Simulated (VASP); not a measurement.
# BePd (Pm-3m) in VASP: notebook, part 2 of 2

VASP 6.6.1.

**3. Single point, r2SCAN**

This run uses another cell than the first one, of 11.59 Å³/atom.

Input file POSCAR:

```
BePd
1.0
    2.8509216200      0.0000000000      0.0000000000
    0.0000000000      2.8509216200      0.0000000000
    0.0000000000      0.0000000000      2.8509216200
Be Pd
1 1
Direct
    0.0000000000      0.0000000000      0.0000000000
    0.5000000000      0.5000000000      0.5000000000
```

Input file INCAR.step1:

```
SYSTEM = BePd
PREC     = Accurate       ! precision mode
ENCUT    = 520            ! plane-wave cutoff, eV
ISMEAR   = -1             ! smearing method
SIGMA    = 0.1            ! smearing width, eV
LREAL    = .FALSE.        ! projectors in reciprocal space
LASPH    = .TRUE.         ! aspherical terms in the spheres
NELM     = 100            ! most SCF steps
NBANDS   = 13             ! bands
GGA      = PE             ! functional
ALGO     = Normal         ! electronic algorithm
EDIFF    = 1E-4           ! SCF threshold, eV
LWAVE    = .TRUE.         ! write WAVECAR
LCHARG   = .FALSE.        ! write CHGCAR
```

Input file INCAR.step2:

```
SYSTEM = BePd
PREC     = Accurate       ! precision mode
ENCUT    = 520            ! plane-wave cutoff, eV
EDIFF    = 1E-6           ! SCF threshold, eV
ISMEAR   = -1             ! smearing method
SIGMA    = 0.1            ! smearing width, eV
LREAL    = .FALSE.        ! projectors in reciprocal space
LASPH    = .TRUE.         ! aspherical terms in the spheres
NELM     = 100            ! most SCF steps
ALGO     = Normal         ! electronic algorithm
ISIF     = 2              ! what is computed and relaxed
LWAVE    = .FALSE.        ! write WAVECAR
LCHARG   = .FALSE.        ! write CHGCAR
METAGGA  = R2SCAN         ! meta-GGA
LMIXTAU  = .TRUE.       
NBANDS   = 13             ! bands
ISTART   = 1
```

Input file KPOINTS:

```
Automatic mesh
0
G
  12 12 12
  0 0 0
```

Potentials or basis: VASP PAW PBE potentials, release 64 (Be, Pd).

Launch:

```sh
$ cat potpaw_PBE.64/Be/POTCAR potpaw_PBE.64/Pd/POTCAR > POTCAR
$ cp INCAR.step1 INCAR
$ mpirun -np 1 vasp_std > vasp.out
$ cp INCAR.step2 INCAR
$ mpirun -np 1 vasp_std > vasp.out
```

OUTCAR:

```text
SYSTEM = BePd
   PREC = Accurate
   ENCUT = 520
   EDIFF = 1E-6
   ISMEAR = -1
   LREAL = .FALSE.
   LASPH = .TRUE.
   NELM = 100
   ISIF = 2
   METAGGA = R2SCAN
   ISTART = 1

 ion  position               nearest neighbor table
   1  0.000  0.000  0.000-   2 2.47   2 2.47   2 2.47   2 2.47   2 2.47   2 2.47   2 2.47   2 2.47

   2  0.500  0.500  0.500-   1 2.47   1 2.47   1 2.47   1 2.47   1 2.47   1 2.47   1 2.47   1 2.47

  LATTYP: Found a simple cubic cell.
 ALAT       =     2.8509216200

[... 572 lines left out ...]

------------------------ aborting loop because EDIFF is reached ----------------------------------------

  FORCE on cell =-STRESS in cart. coord.  units (eV):
  Direction    XX          YY          ZZ          XY          YZ          ZX
  --------------------------------------------------------------------------------------
  -------------------------------------------------------------------------------------
  Total       -0.9239721     -0.9239721     -0.9239721      0.0000000     -0.0000000      0.0000000
  in kB      -63.8871658    -63.8871658    -63.8871658      0.0000000     -0.0000000      0.0000000
  external PRESSURE =     -63.8871658 kB  Pullay stress =       0.0000000 kB

 VOLUME and BASIS-vectors are now :
 -----------------------------------------------------------------------------
  energy-cutoff  :      520.00
  volume of cell :       23.17
      direct lattice vectors                 reciprocal lattice vectors
     2.850921620  0.000000000  0.000000000     0.350763765  0.000000000  0.000000000
     0.000000000  2.850921620  0.000000000     0.000000000  0.350763765  0.000000000
     0.000000000  0.000000000  2.850921620     0.000000000  0.000000000  0.350763765

 POSITION                                       TOTAL-FORCE (eV/Angst)
 -----------------------------------------------------------------------------------
      0.00000      0.00000      0.00000         0.000000      0.000000      0.000000
      1.42546      1.42546      1.42546         0.000000      0.000000      0.000000
 -----------------------------------------------------------------------------------
    total drift:                                0.000000     -0.000000     -0.000000

  FREE ENERGIE OF THE ION-ELECTRON SYSTEM (eV)
  ---------------------------------------------------
  free  energy   TOTEN  =       -28.4526620959 eV

  energy  without entropy=      -28.4274444985  energy(sigma->0) =      -28.44005330
```

Wall time 24 s (1 thread of Intel Xeon 6975P-C (Granite Rapids), shared host); peak memory 0.16 GiB.

What came out:

- Free energy: -28.4527 eV
- Pressure: -6.4 GPa
- Band gap on the k mesh: zero (bands 6 and 7 overlap by 6.30 eV)

Caveat: the cell stands under tension; the PAW data sets were made with another functional, which shifts forces and pressure a little.

**4. Single point, r2SCAN**

This run uses another cell than the first one, of 11.81 Å³/atom.

Input file POSCAR:

```
BePd
1.0
    2.8690808500      0.0000000000      0.0000000000
    0.0000000000      2.8690808500      0.0000000000
    0.0000000000      0.0000000000      2.8690808500
Be Pd
1 1
Direct
    0.0000000000      0.0000000000      0.0000000000
    0.5000000000      0.5000000000      0.5000000000
```

Input file INCAR.step1:

```
PREC = Accurate ; ENCUT = 520
ISMEAR = -1 ; SIGMA = 0.1
LREAL = False ; LASPH = True
NELM = 100 ; NBANDS = 13
GGA = PE ; ALGO = Normal
EDIFF = 1E-4 ; LWAVE = True
LCHARG = False
```

Input file INCAR.step2:

```
PREC = Accurate ; ENCUT = 520
EDIFF = 1E-6 ; ISMEAR = -1
SIGMA = 0.1 ; LREAL = False
LASPH = True ; NELM = 100
ALGO = Normal ; ISIF = 2
LWAVE = False ; LCHARG = True
METAGGA = R2SCAN ; LMIXTAU = True
LELF = True ; LVHAR = True
NBANDS = 13 ; ISTART = 1
```

Input file KPOINTS:

```
Automatic mesh
0
Gamma
  12 12 12
```

Launch:

```sh
$ cat potpaw_PBE.64/Be/POTCAR potpaw_PBE.64/Pd/POTCAR > POTCAR
$ cp INCAR.step1 INCAR
$ mpirun -np 1 vasp_std > vasp.out
$ cp INCAR.step2 INCAR
$ mpirun -np 1 vasp_std > vasp.out
```

Run time: 24 s. Hardware: 1 thread of Intel Xeon 6975P-C (Granite Rapids), shared host; peak memory 0.16 GiB.

The run converged. Its results:

```yaml
Free_energy: -28.4310 eV
Pressure: -9.2 GPa
Band_gap_on_the_k_mesh: zero (bands 6 and 7 overlap by 6.21 eV)
```

Levels at points of the mesh, in eV from the Fermi level:
```
           k point  band 3  band 4  band 5  band 6  band 7  band 8  band 9  band 10
(0.00, 0.00, 0.00)   -5.39   -2.34   -2.34   -2.34    5.79    5.79    5.79    14.31
(0.50, 0.00, 0.00)   -4.83   -3.79   -3.79   -2.20   -0.06   10.66   10.66    11.81
(0.50, 0.50, 0.00)   -3.30   -3.30   -1.74   -1.74   -1.33    5.44    5.85     9.44
(0.50, 0.50, 0.50)   -6.25   -1.26   -1.26    4.88    5.79    5.79    5.79     6.76
```

Caveat: the cell stands under tension; the PAW data sets were made with another functional, which shifts forces and pressure a little.

**5. Relaxation of cell and atoms, r2SCAN**

This run uses another cell than the first one, of 11.13 Å³/atom.

Input file POSCAR:

```
BePd
1.0
    2.8130000000      0.0000000000      0.0000000000
    0.0000000000      2.8130000000      0.0000000000
    0.0000000000      0.0000000000      2.8130000000
Be Pd
1 1
Direct
    0.0000000000      0.0000000000      0.0000000000
    0.5000000000      0.5000000000      0.5000000000
```

Input file INCAR.step1:

```
SYSTEM = BePd
  ALGO = Normal
  EDIFF = 1E-4
  ENCUT = 600
  GGA = PE
  ISMEAR = -1
  LASPH = .TRUE.
  LCHARG = .FALSE.
  LREAL = .FALSE.
  LWAVE = .TRUE.
  NELM = 100
  PREC = Accurate
  SIGMA = 0.1
```

Input file INCAR.step2:

```
SYSTEM = BePd
  ALGO = Normal
  EDIFF = 1E-6
  EDIFFG = -0.01
  ENCUT = 600
  IBRION = 2
  ISIF = 3
  ISMEAR = -1
  ISTART = 1
  LASPH = .TRUE.
  LCHARG = .FALSE.
  LMIXTAU = .TRUE.
  LREAL = .FALSE.
  LWAVE = .FALSE.
  METAGGA = R2SCAN
  NELM = 100
  NSW = 80
  PREC = Accurate
  SIGMA = 0.1
```

Input file KPOINTS:

```
k-points
0
G
  11 11 11
  0 0 0
```

Launch:

```sh
$ cat potpaw_PBE.64/Be/POTCAR potpaw_PBE.64/Pd/POTCAR > POTCAR
$ cp INCAR.step1 INCAR
$ mpirun -np 1 vasp_std > vasp.out
$ cp INCAR.step2 INCAR
$ mpirun -np 1 vasp_std > vasp.out
```

Wall time 32 s (1 thread of Intel Xeon 6975P-C (Granite Rapids), shared host); peak memory 0.16 GiB.

It converged, with:

| Property | Result |
| --- | --- |
| Free energy | -28.4686 eV |
| Relaxed volume | 11.15 Å³/atom |
| Relaxed cell | a = 2.815 Å, b = 2.815 Å, c = 2.815 Å, α = 90.00°, β = 90.00°, γ = 90.00° |
| Space group after relaxing (to 0.1 Å) | Pm-3m (No. 221) |
| Energy gained by relaxing | 0.0 meV/atom |
| Ionic steps | 3 |
| Pressure after relaxing | 0.0 GPa |
| Band gap on the k mesh | zero (bands 6 and 7 overlap by 5.13 eV) |

Final structure:
```yaml
crystal:
  lattice:
    - [2.81495, 0.00000, 0.00000]
    - [0.00000, 2.81495, 0.00000]
    - [0.00000, 0.00000, 2.81495]
  atoms:
    - { symbol: Be, position: [0.00000, 0.00000, 0.00000] }
    - { symbol: Pd, position: [0.50000, 0.50000, 0.50000] }
```

Levels at points of the mesh, in eV from the Fermi level:
| k point | band 3 | band 4 | band 5 | band 6 | band 7 | band 8 | band 9 | band 10 |
| --- | --- | --- | --- | --- | --- | --- | --- | --- |
| (0.00, 0.00, 0.00) | -5.83 | -2.48 | -2.48 | -2.48 | 5.88 | 5.88 | 5.88 | 14.74 |

Caveat: the PAW data sets were made with another functional, which shifts forces and pressure a little.

**6. The runs side by side**

| task | cell | k mesh | cutoff (eV) | gap on the mesh (eV) | pressure (GPa) |
| --- | --- | --- | --- | --- | --- |
| single point | a = 2.833 Å, 2 atoms | 12 × 12 × 12 | 520 | none | -3.2 |
| single point | a = 2.851 Å, 2 atoms | 12 × 12 × 12 | 520 | none | -6.4 |
| single point | a = 2.869 Å, 2 atoms | 12 × 12 × 12 | 520 | none | -9.2 |
| relaxation of cell and atoms | relaxed from a = 2.813 Å, 2 atoms | 11 × 11 × 11 | 600 | none | 0.0 |

Alike in all rows: level r2SCAN; potentials or basis VASP PAW PBE potentials, release 64 (Be, Pd); no spin polarisation; smearing fermi-dirac 0.1 eV.

Caveats: the PAW data sets were made with another functional, which shifts forces and pressure a little; the cell stands under tension (at least some runs).

Absolute energies hang on the potentials; compare differences alone.
